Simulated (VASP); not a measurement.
# KF: band edges, masses and strain, part 7 of 8

Aim: the gap of KF, the masses at its band edges and their response to strain. The start is a cell from a database of measured crystal structures.

VASP 6.6.1, plane waves and PAW; the level of theory is named at each step.

So far, least gap on mesh and path (eV): step 3 (bands on a dense mesh, PBE) 6.17; step 5 (bands with spin-orbit coupling, PBE, spin-orbit coupling) 6.14; step 8 (bands on the mesh of the strain series, PBE) 6.17; step 10 (bands of the strained cell, strain hydrostatic -0.5 %, PBE) 6.24.

## Step 14: Bands of the strained cell, strain along x -0.5 %

Level of this step: PBE; plane waves and PAW (K_sv, F) (VASP).

File INCAR:

```
SYSTEM = KF
PREC = Accurate
ENCUT = 520
EDIFF = 1E-06
NELM = 100
ISMEAR = 0
SIGMA = 0.02
LREAL = .FALSE.
ALGO = Normal
GGA = PE
NBANDS = 20
LORBIT = 11
LWAVE = .FALSE.
LCHARG = .FALSE.
KPAR = 4
ISIF = 2
```

File POSCAR:

```
KF
1.0
    0.0000000000      2.6718500000      2.6718500000
    2.6584907500      0.0000000000      2.6718500000
    2.6584907500      2.6718500000      0.0000000000
K F
1 1
Direct
    0.0000000000      0.0000000000      0.0000000000
    0.5000000000      0.5000000000      0.5000000000
```

File KPOINTS:

```
Automatic mesh
0
Gamma
10 10 10
0 0 0
```

File KPOINTS_OPT:

```
Line mode
16
Line-mode
Reciprocal
  0.00000000   0.00000000   0.00000000 GAMMA
  0.50000000   0.00000000   0.50000000 X

  0.50000000   0.00000000   0.50000000 X
  0.75251888   0.25251888   0.50000000 Y

  0.75251888   0.25251888   0.50000000 Y
  0.75251888   0.37625944   0.37625944 S

  0.75251888   0.37625944   0.37625944 S
  0.00000000   0.00000000   0.00000000 GAMMA

  0.00000000   0.00000000   0.00000000 GAMMA
  0.00000000  -0.50000000  -0.50000000 Z

  0.00000000  -0.50000000  -0.50000000 Z
  0.24748112  -0.37625944  -0.37625944 S1

  0.24748112  -0.37625944  -0.37625944 S1
  0.50000000   0.00000000   0.00000000 N

  0.50000000   0.00000000   0.00000000 N
  0.50000000  -0.25000000   0.25000000 P

  0.50000000  -0.25000000   0.25000000 P
  0.24748112  -0.50000000  -0.25251888 Y1

  0.24748112  -0.50000000  -0.25251888 Y1
  0.00000000  -0.50000000  -0.50000000 Z

  0.50000000   0.00000000   0.50000000 X
  0.50000000  -0.25000000   0.25000000 P
```

Potentials, in the order of the species: K_sv and F (PBE family, release 64).

The run is started by

```bash
> mpirun -np 4 vasp_std
```

What it wrote:

```text
[... set-up lines as in an earlier step ...]
 entering main loop
       N       E                     dE             d eps       ncg     rms          rms(c)
DAV:   1     0.109498103787E+03    0.10950E+03   -0.78243E+03  4096   0.777E+02
DAV:   2    -0.550652071708E+01   -0.11500E+03   -0.10496E+03  4772   0.231E+02
DAV:   3    -0.945106588527E+01   -0.39445E+01   -0.39191E+01  5540   0.375E+01
DAV:   4    -0.954866428842E+01   -0.97598E-01   -0.97564E-01  5408   0.543E+00
[...]
DAV:  11    -0.828792863599E+01   -0.64991E-04   -0.60424E-05  4596   0.658E-02    0.259E-02
DAV:  12    -0.828793073418E+01   -0.20982E-05   -0.62758E-06  4640   0.253E-02    0.342E-03
DAV:  13    -0.828793127306E+01   -0.53889E-06   -0.16159E-06  4580   0.970E-03
   1 F= -.82879313E+01 E0= -.82879313E+01  d E =-.359997E-55
 Start KPOINTS_OPT (optional k-point list driver)
k-point batch [1-102\176]
       N       E                     dE             ncg
DAV:   1    -0.752051584843E+04   -0.56617E+05     4080
DAV:   2    -0.192539603310E+05   -0.11733E+05     4908
DAV:   3    -0.196485683364E+05   -0.39461E+03     5432
DAV:   4    -0.196591885554E+05   -0.10620E+02     5556
DAV:   5    -0.196592991218E+05   -0.11057E+00     5464
DAV:   6    -0.196593016489E+05   -0.25270E-02     5544
DAV:   7    -0.196593017714E+05   -0.12250E-03     4712
DAV:   8    -0.196593017775E+05   -0.60702E-05     3544
DAV:   9    -0.196593017778E+05   -0.30460E-06     3216
k-point batch [103-176\176]
       N       E                     dE             ncg
DAV:   1     0.112358293509E+05   -0.50375E+05     2960
DAV:   2     0.276969851307E+04   -0.84661E+04     3632
DAV:   3     0.248076526555E+04   -0.28893E+03     4044
DAV:   4     0.247383615633E+04   -0.69291E+01     3800
DAV:   5     0.247372302230E+04   -0.11313E+00     3952
DAV:   6     0.247371904829E+04   -0.39740E-02     3768
DAV:   7     0.247371884669E+04   -0.20160E-03     3416
DAV:   8     0.247371883966E+04   -0.70349E-05     2308
DAV:   9     0.247371883927E+04   -0.38814E-06     2268
```

Wall time 38 s (4 MPI ranks of AMD EPYC 7R43, shared host); peak memory 0.89 GiB; 2.5 min of CPU time.

Parts of OUTCAR (step 14):

```text
  Total        0.4256632      0.3522879      0.3522879      0.0000000      0.0000000      0.0000000
  in kB       17.9674885     14.8702748     14.8702748      0.0000000      0.0000000      0.0000000
  external PRESSURE =      15.9026794 kB  Pullay stress =       0.0000000 kB

 POSITION                                       TOTAL-FORCE (eV/Angst)
 -----------------------------------------------------------------------------------
      0.00000      0.00000      0.00000         0.000000      0.000000      0.000000
      2.65849      2.67185      2.67185         0.000000      0.000000     -0.000000
 -----------------------------------------------------------------------------------
    total drift:                                0.000000      0.000000      0.000000

  FREE ENERGIE OF THE ION-ELECTRON SYSTEM (eV)
  ---------------------------------------------------
  free  energy   TOTEN  =        -8.2879312731 eV

  energy  without entropy=       -8.2879312731  energy(sigma->0) =       -8.28793127

[... 1 part as in an earlier step ...]

[... 2 further parts left out ...]
[key lines of the parts left out:]
E-fermi :  -2.5698
```

Electronic bands along the path, in eV, zero at the valence-band top; v1 is the highest filled band, c1 the lowest empty one:

```tsv
point	v3	v2	v1	c1	c2	c3	c4
Γ	-0.01	-0.01	0.00	6.19	10.68	10.68	10.71
0.47 of the way	-0.48	-0.05	-0.04	7.81	9.29	11.99	12.00
X	-0.22	-0.06	-0.06	8.21	10.32	11.83	13.63
0.47 of the way	-0.22	-0.21	-0.09	8.59	10.70	11.13	13.60
Y	-0.41	-0.17	-0.16	9.70	9.78	11.23	13.42
0.47 of the way	-0.38	-0.18	-0.17	9.17	10.40	11.15	13.51
S	-0.34	-0.20	-0.19	8.93	10.78	11.09	13.62
0.47 of the way	-0.58	-0.30	-0.09	8.46	9.82	11.77	11.78
Γ	-0.01	-0.01	0.00	6.19	10.68	10.68	10.71
0.47 of the way	-0.49	-0.05	-0.05	7.81	9.29	11.99	11.99
Z	-0.21	-0.07	-0.07	8.19	10.33	11.88	13.63
0.47 of the way	-0.20	-0.14	-0.10	8.37	10.52	11.52	13.63
S1	-0.34	-0.20	-0.19	8.93	10.78	11.09	13.62
0.47 of the way	-0.60	-0.30	-0.27	9.32	10.23	11.78	12.59
N	-0.80	-0.36	-0.36	9.08	10.64	12.07	12.11
0.47 of the way	-0.60	-0.30	-0.27	9.38	10.16	11.73	12.66
P	-0.42	-0.17	-0.17	9.75	9.75	11.21	13.48
0.53 of the way	-0.35	-0.20	-0.20	8.97	10.73	11.10	13.62
Y1	-0.41	-0.17	-0.16	9.70	9.78	11.23	13.42
0.47 of the way	-0.26	-0.20	-0.11	8.67	10.78	11.02	13.59
Z	-0.21	-0.07	-0.07	8.19	10.33	11.88	13.63
jump to X	-0.22	-0.06	-0.06	8.21	10.32	11.83	13.63
0.47 of the way	-0.22	-0.21	-0.10	8.59	10.69	11.15	13.63
P	-0.42	-0.17	-0.17	9.75	9.75	11.21	13.48
```

Of the projections kept (K, F), the largest for each band there; the rest of the weight can lie on other orbitals:

```tsv
point	v3	v2	v1	c1	c2	c3	c4
Γ	F 0.99	F 0.99	F 0.99	K 0.70	K 1.00	K 1.00	K 1.00
X	F 0.92	F 0.97	F 0.96	K 1.00	K 0.88	K 0.53	K 1.00
Y	F 0.98	F 0.94	F 0.94	K 0.86	K 0.85	K 0.91	K 0.84
S	F 0.96	F 0.97	F 0.93	K 0.90	K 0.77	K 0.88	K 0.93
Γ	F 0.99	F 0.99	F 0.99	K 0.70	K 1.00	K 1.00	K 1.00
Z	F 0.92	F 0.96	F 0.96	K 1.00	K 0.88	K 0.53	K 1.00
```

The electronic bands as a text plot (rows in eV, shown from -0.8 to 12.2 only; labels by their first letter):

```
   11.9 |   +  +++        ++      +  +++   ++++++           ++
   11.4 |  +      + ++ +++ ++    +      + +      +++++ +++ +  + +
   10.8 |++       ++  +      ++++       ++    +       +   ++   +
   10.3 | +    +++ + + ++   +++ ++    ++  ++++ +++  ++ ++   +++ +
    9.8 |  +        +    +++      +  +            ++     +
    9.2 |   + +    + +++++         ++     ++++++++  +++++       +
    8.7 |    ++   +       +         +   ++                ++  ++
    8.1 |      +++         +       + +++                    ++
    7.6 |   +                     +
    7.0 |  +                +    +
    6.5 | +                  ++ +
    6.0 |+                     +
    5.4 |
    4.9 |
    4.3 |
    3.8 |
    3.3 |
    2.7 |
    2.2 |
    1.6 |
    1.1 |
    0.5 |
    0.0 |***********************************     ****************
   -0.5 |  *****   **********    *****   ******************    **
         Γ      X   Y  S       Γ       Z S    N    P     Y  Z|X P
```

The path shows a direct gap of 6.19 eV (valence top at Γ, conduction bottom at Γ).

## Step 15: Strained cell, atoms relaxed, strain along x 0.5 %

Changes to INCAR since step 14:

```diff
@@ -10,3 +10,3 @@
 GGA = PE
-NBANDS = 20
+NBANDS = 14
 LORBIT = 11
@@ -15,2 +15,5 @@
 KPAR = 4
+IBRION = 2
+NSW = 30
 ISIF = 2
+EDIFFG = -0.003
```

File POSCAR:

```
KF
1.0
    0.0000000000      2.6718500000      2.6718500000
    2.6852092500      0.0000000000      2.6718500000
    2.6852092500      2.6718500000      0.0000000000
K F
1 1
Direct
    0.0000000000      0.0000000000      0.0000000000
    0.5000000000      0.5000000000      0.5000000000
```

KPOINTS is that of step 14.

The run is started by

```bash
> mpirun -np 4 vasp_std
```

What it wrote:

```text
[... set-up lines as in an earlier step ...]
 entering main loop
       N       E                     dE             d eps       ncg     rms          rms(c)
DAV:   1     0.113675285145E+03    0.11368E+03   -0.84609E+03  2856   0.112E+03
DAV:   2    -0.464838434396E+01   -0.11832E+03   -0.10853E+03  3628   0.299E+02
DAV:   3    -0.940485542138E+01   -0.47565E+01   -0.47354E+01  3710   0.545E+01
DAV:   4    -0.955540176209E+01   -0.15055E+00   -0.15051E+00  3832   0.851E+00
[...]
DAV:  11    -0.829179905058E+01   -0.15067E-03   -0.16597E-04  3096   0.103E-01    0.184E-02
DAV:  12    -0.829179360294E+01    0.54476E-05   -0.23314E-05  3534   0.421E-02    0.433E-03
DAV:  13    -0.829179395505E+01   -0.35210E-06   -0.39110E-06  3018   0.173E-02
   1 F= -.82917940E+01 E0= -.82917940E+01  d E =-.829179E+01
[...]
reached required accuracy - stopping structural energy minimisation
```

Run time: 15 s. Hardware: 4 MPI ranks; peak memory 0.64 GiB; 56 s of CPU time.

Parts of OUTCAR (step 15):

```text
  Total        0.2470199      0.3155064      0.3155064      0.0000000      0.0000000      0.0000000
  in kB       10.3231042     13.1851918     13.1851918      0.0000000      0.0000000      0.0000000
  external PRESSURE =      12.2311626 kB  Pullay stress =       0.0000000 kB

 POSITION                                       TOTAL-FORCE (eV/Angst)
 -----------------------------------------------------------------------------------
      0.00000      0.00000      0.00000         0.000000      0.000000      0.000000
      2.68521      2.67185      2.67185         0.000000     -0.000000     -0.000000
 -----------------------------------------------------------------------------------
    total drift:                                0.000000      0.000000      0.000000

  FREE ENERGIE OF THE ION-ELECTRON SYSTEM (eV)
  ---------------------------------------------------
  free  energy   TOTEN  =        -8.2917939550 eV

  energy  without entropy=       -8.2917939550  energy(sigma->0) =       -8.29179396

[... 2 parts as in an earlier step ...]

[... 2 further parts left out ...]
[key lines of the parts left out:]
E-fermi :  -2.7054
```

The forces vanish from the start, and no atom moves.

## Step 16: Bands of the strained cell, strain along x 0.5 %

Changes to INCAR since step 15:

```diff
@@ -10,3 +10,3 @@
 GGA = PE
-NBANDS = 14
+NBANDS = 20
 LORBIT = 11
@@ -15,5 +15,2 @@
 KPAR = 4
-IBRION = 2
-NSW = 30
 ISIF = 2
-EDIFFG = -0.003
```

POSCAR is that of step 15.

KPOINTS is that of step 15.

File KPOINTS_OPT:

```
Line mode
16
Line-mode
Reciprocal
  0.00000000   0.00000000   0.00000000 GAMMA
  0.50000000   0.00000000   0.50000000 X

  0.50000000   0.00000000   0.50000000 X
  0.25248137  -0.24751863   0.50000000 Y

  0.25248137  -0.24751863   0.50000000 Y
  0.00000000  -0.37375931   0.37375931 S

  0.00000000  -0.37375931   0.37375931 S
  0.00000000   0.00000000   0.00000000 GAMMA

  0.00000000   0.00000000   0.00000000 GAMMA
  0.00000000   0.50000000   0.50000000 Z

  0.00000000   0.50000000   0.50000000 Z
  0.00000000   0.37375931   0.62624069 S1

  0.00000000   0.37375931   0.62624069 S1
  0.00000000   0.00000000   0.50000000 N

  0.00000000   0.00000000   0.50000000 N
  0.50000000   0.25000000   0.75000000 P

  0.50000000   0.25000000   0.75000000 P
  0.25248137   0.50000000   0.75248137 Y1

  0.25248137   0.50000000   0.75248137 Y1
  0.00000000   0.50000000   0.50000000 Z

  0.50000000   0.00000000   0.50000000 X
  0.50000000   0.25000000   0.75000000 P
```

The run is started by

```bash
> mpirun -np 4 vasp_std
```

What it wrote:

```text
[... set-up lines as in an earlier step ...]
 entering main loop
       N       E                     dE             d eps       ncg     rms          rms(c)
DAV:   1     0.109105896510E+03    0.10911E+03   -0.78589E+03  4088   0.779E+02
DAV:   2    -0.556656316705E+01   -0.11467E+03   -0.10500E+03  4812   0.231E+02
DAV:   3    -0.945219771178E+01   -0.38856E+01   -0.38599E+01  5584   0.372E+01
DAV:   4    -0.955543910150E+01   -0.10324E+00   -0.10320E+00  5384   0.540E+00
[...]
DAV:  11    -0.829179087099E+01   -0.65192E-04   -0.60787E-05  4632   0.658E-02    0.257E-02
DAV:  12    -0.829179347289E+01   -0.26019E-05   -0.62197E-06  4640   0.250E-02    0.339E-03
DAV:  13    -0.829179397603E+01   -0.50314E-06   -0.16091E-06  4604   0.964E-03
   1 F= -.82917940E+01 E0= -.82917940E+01  d E =-.961371E-26
 Start KPOINTS_OPT (optional k-point list driver)
k-point batch [1-102\176]
       N       E                     dE             ncg
DAV:   1    -0.765044033635E+04   -0.57065E+05     4088
DAV:   2    -0.193219471879E+05   -0.11672E+05     4912
DAV:   3    -0.197150457740E+05   -0.39310E+03     5564
DAV:   4    -0.197253842763E+05   -0.10339E+02     5568
DAV:   5    -0.197255069599E+05   -0.12268E+00     5444
DAV:   6    -0.197255110278E+05   -0.40679E-02     5548
DAV:   7    -0.197255112532E+05   -0.22540E-03     4696
DAV:   8    -0.197255112585E+05   -0.53032E-05     3580
DAV:   9    -0.197255112588E+05   -0.24852E-06     3172
k-point batch [103-176\176]
       N       E                     dE             ncg
DAV:   1     0.109237161248E+05   -0.51174E+05     2968
DAV:   2     0.266525088016E+04   -0.82585E+04     3640
DAV:   3     0.237313809321E+04   -0.29211E+03     4000
DAV:   4     0.236528406966E+04   -0.78540E+01     3828
DAV:   5     0.236516714097E+04   -0.11693E+00     4000
DAV:   6     0.236516389147E+04   -0.32495E-02     3852
DAV:   7     0.236516377666E+04   -0.11481E-03     3412
DAV:   8     0.236516377111E+04   -0.55575E-05     2236
DAV:   9     0.236516377087E+04   -0.23796E-06     2264
```

The job ended after 40 s (4 MPI ranks; peak memory 0.87 GiB).

From OUTCAR (step 16):

```text
  Total        0.2482207      0.3166881      0.3166881     -0.0000000      0.0000000     -0.0000000
  in kB       10.3732861     13.2345776     13.2345776     -0.0000000      0.0000000     -0.0000000
  external PRESSURE =      12.2808138 kB  Pullay stress =       0.0000000 kB

 POSITION                                       TOTAL-FORCE (eV/Angst)
 -----------------------------------------------------------------------------------
      0.00000      0.00000      0.00000        -0.000000     -0.000000      0.000000
      2.68521      2.67185      2.67185         0.000000      0.000000     -0.000000
 -----------------------------------------------------------------------------------
    total drift:                                0.000000      0.000000      0.000000

  FREE ENERGIE OF THE ION-ELECTRON SYSTEM (eV)
  ---------------------------------------------------
  free  energy   TOTEN  =        -8.2917939760 eV

  energy  without entropy=       -8.2917939760  energy(sigma->0) =       -8.29179398

[... 2 parts as in an earlier step ...]

[... 1 further part left out ...]
[key lines of the parts left out:]
E-fermi :  -2.6746
```

Within 0.02 Å the cell has space group Fm-3m; at a tight tolerance a small distortion makes it I4/mmm.

Electronic bands along the path, in eV, zero at the valence-band top; v1 is the highest filled band, c1 the lowest empty one:

```tsv
point	v3	v2	v1	c1	c2	c3	c4
Γ	-0.01	0.00	0.00	6.14	10.64	10.67	10.67
0.47 of the way	-0.48	-0.05	-0.05	7.75	9.28	11.95	11.96
X	-0.21	-0.07	-0.06	8.19	10.27	11.78	13.58
0.53 of the way	-0.25	-0.20	-0.11	8.66	10.72	10.97	13.56
Y	-0.41	-0.18	-0.17	9.68	9.75	11.16	13.39
0.47 of the way	-0.38	-0.20	-0.17	9.21	10.29	11.11	13.47
S	-0.34	-0.21	-0.20	8.96	10.67	11.05	13.58
0.47 of the way	-0.57	-0.29	-0.10	8.37	9.79	11.72	11.75
Γ	-0.01	0.00	0.00	6.14	10.64	10.67	10.67
0.53 of the way	-0.49	-0.05	-0.05	8.13	9.04	12.29	12.29
Z	-0.23	-0.06	-0.06	8.21	10.27	11.74	13.58
0.47 of the way	-0.22	-0.13	-0.09	8.40	10.47	11.39	13.59
S1	-0.34	-0.21	-0.20	8.96	10.67	11.05	13.58
0.47 of the way	-0.59	-0.29	-0.27	9.29	10.18	11.70	12.57
N	-0.79	-0.35	-0.34	9.04	10.57	12.03	12.06
0.47 of the way	-0.59	-0.29	-0.26	9.34	10.10	11.71	12.60
P	-0.40	-0.16	-0.16	9.70	9.70	11.18	13.32
0.47 of the way	-0.34	-0.20	-0.20	8.93	10.70	11.04	13.56
Y1	-0.41	-0.18	-0.17	9.68	9.75	11.16	13.39
0.53 of the way	-0.22	-0.22	-0.09	8.59	10.64	11.07	13.57
Z	-0.23	-0.06	-0.06	8.21	10.27	11.74	13.58
jump to X	-0.21	-0.07	-0.06	8.19	10.27	11.78	13.58
0.47 of the way	-0.22	-0.21	-0.09	8.56	10.64	11.10	13.54
P	-0.40	-0.16	-0.16	9.70	9.70	11.18	13.32
```

Of the projections kept (K, F), the largest for each band there; the rest of the weight can lie on other orbitals:

```tsv
point	v3	v2	v1	c1	c2	c3	c4
Γ	F 0.99	F 0.99	F 0.99	K 0.70	K 1.00	K 1.00	K 1.00
X	F 0.93	F 0.97	F 0.96	K 1.00	K 0.88	K 0.53	K 1.00
Y	F 0.98	F 0.95	F 0.94	K 0.85	K 0.85	K 0.91	K 0.83
S	F 0.97	F 0.94	F 0.97	K 0.89	K 0.76	K 0.88	K 0.93
Γ	F 0.99	F 0.99	F 0.99	K 0.70	K 1.00	K 1.00	K 1.00
Z	F 0.93	F 0.97	F 0.97	K 1.00	K 0.88	K 0.53	K 1.00
```

The electronic bands as a text plot (rows in eV, shown from -0.8 to 12.1 only; labels by their first letter):

```
   11.9 |   +  +++        ++      +  +++   +++++++           +
   11.3 |  +      + +++ ++ ++    +      + +       ++++  ++ ++ + +
   10.8 |++       ++  ++     ++++       ++    +       ++  ++   +
   10.3 | +     ++ + +  +   ++  ++    ++  ++++ +++  ++  +   +++ +
    9.7 |  +   +    +    +++      +  +            ++     +
    9.2 |   + +    + +++++         ++     ++++++++  +++++ +     +
    8.6 |    ++   +       +         +   ++                 +  ++
    8.1 |      +++         +       + +++                    ++
    7.6 |   +                     +
    7.0 |  +                +    +
    6.5 | +                  ++ +
    5.9 |+                     +
    5.4 |
    4.9 |
    4.3 |
    3.8 |
    3.2 |
    2.7 |
    2.2 |
    1.6 |
    1.1 |
    0.6 |
    0.0 |**********************************      ****************
   -0.5 |  *****   **********    *****   ******************    **
         Γ      X   Y  S       Γ       Z S    N    P     Y  Z|X P
```

## Step 17: Deformation of the gap

This step: gap under strain, PBE; plane waves and PAW (VASP 6.6.1).

The slopes are differences of the gaps above.

This step runs nothing: it gathers the runs above.

Linear strain along the axis, or along all three; slopes differ where strain splits an edge or moves it to another point. Gap under strain:

```tsv
strain	gap at -0.5 % (eV)	gap unstrained (eV)	gap at +0.5 % (eV)	slope under compression (eV per unit strain)	slope under tension (eV per unit strain)
hydrostatic	6.245	6.165	6.087	-15.88	-15.56
along x	6.186	6.165	6.136	-4.2	-5.74
```

(Part 7 of 8 ends here.)

[Lines on the potential files, build, host, timing and source positions are cut from VASP's logs without a mark.]

[Logs are printed without paths, hosts, clocks, repeated set-up lines and the standing remarks that a program may print on its own settings, such as how far it seeks lower states.]

[Hosts, paths, dates, database ids (printed as entryN), source tags and the programs' standing remarks are cut or masked in the printed files.]

[In band tables of VASP the shares of atoms and orbitals are scaled to a sum of 1 inside the atoms' spheres.]
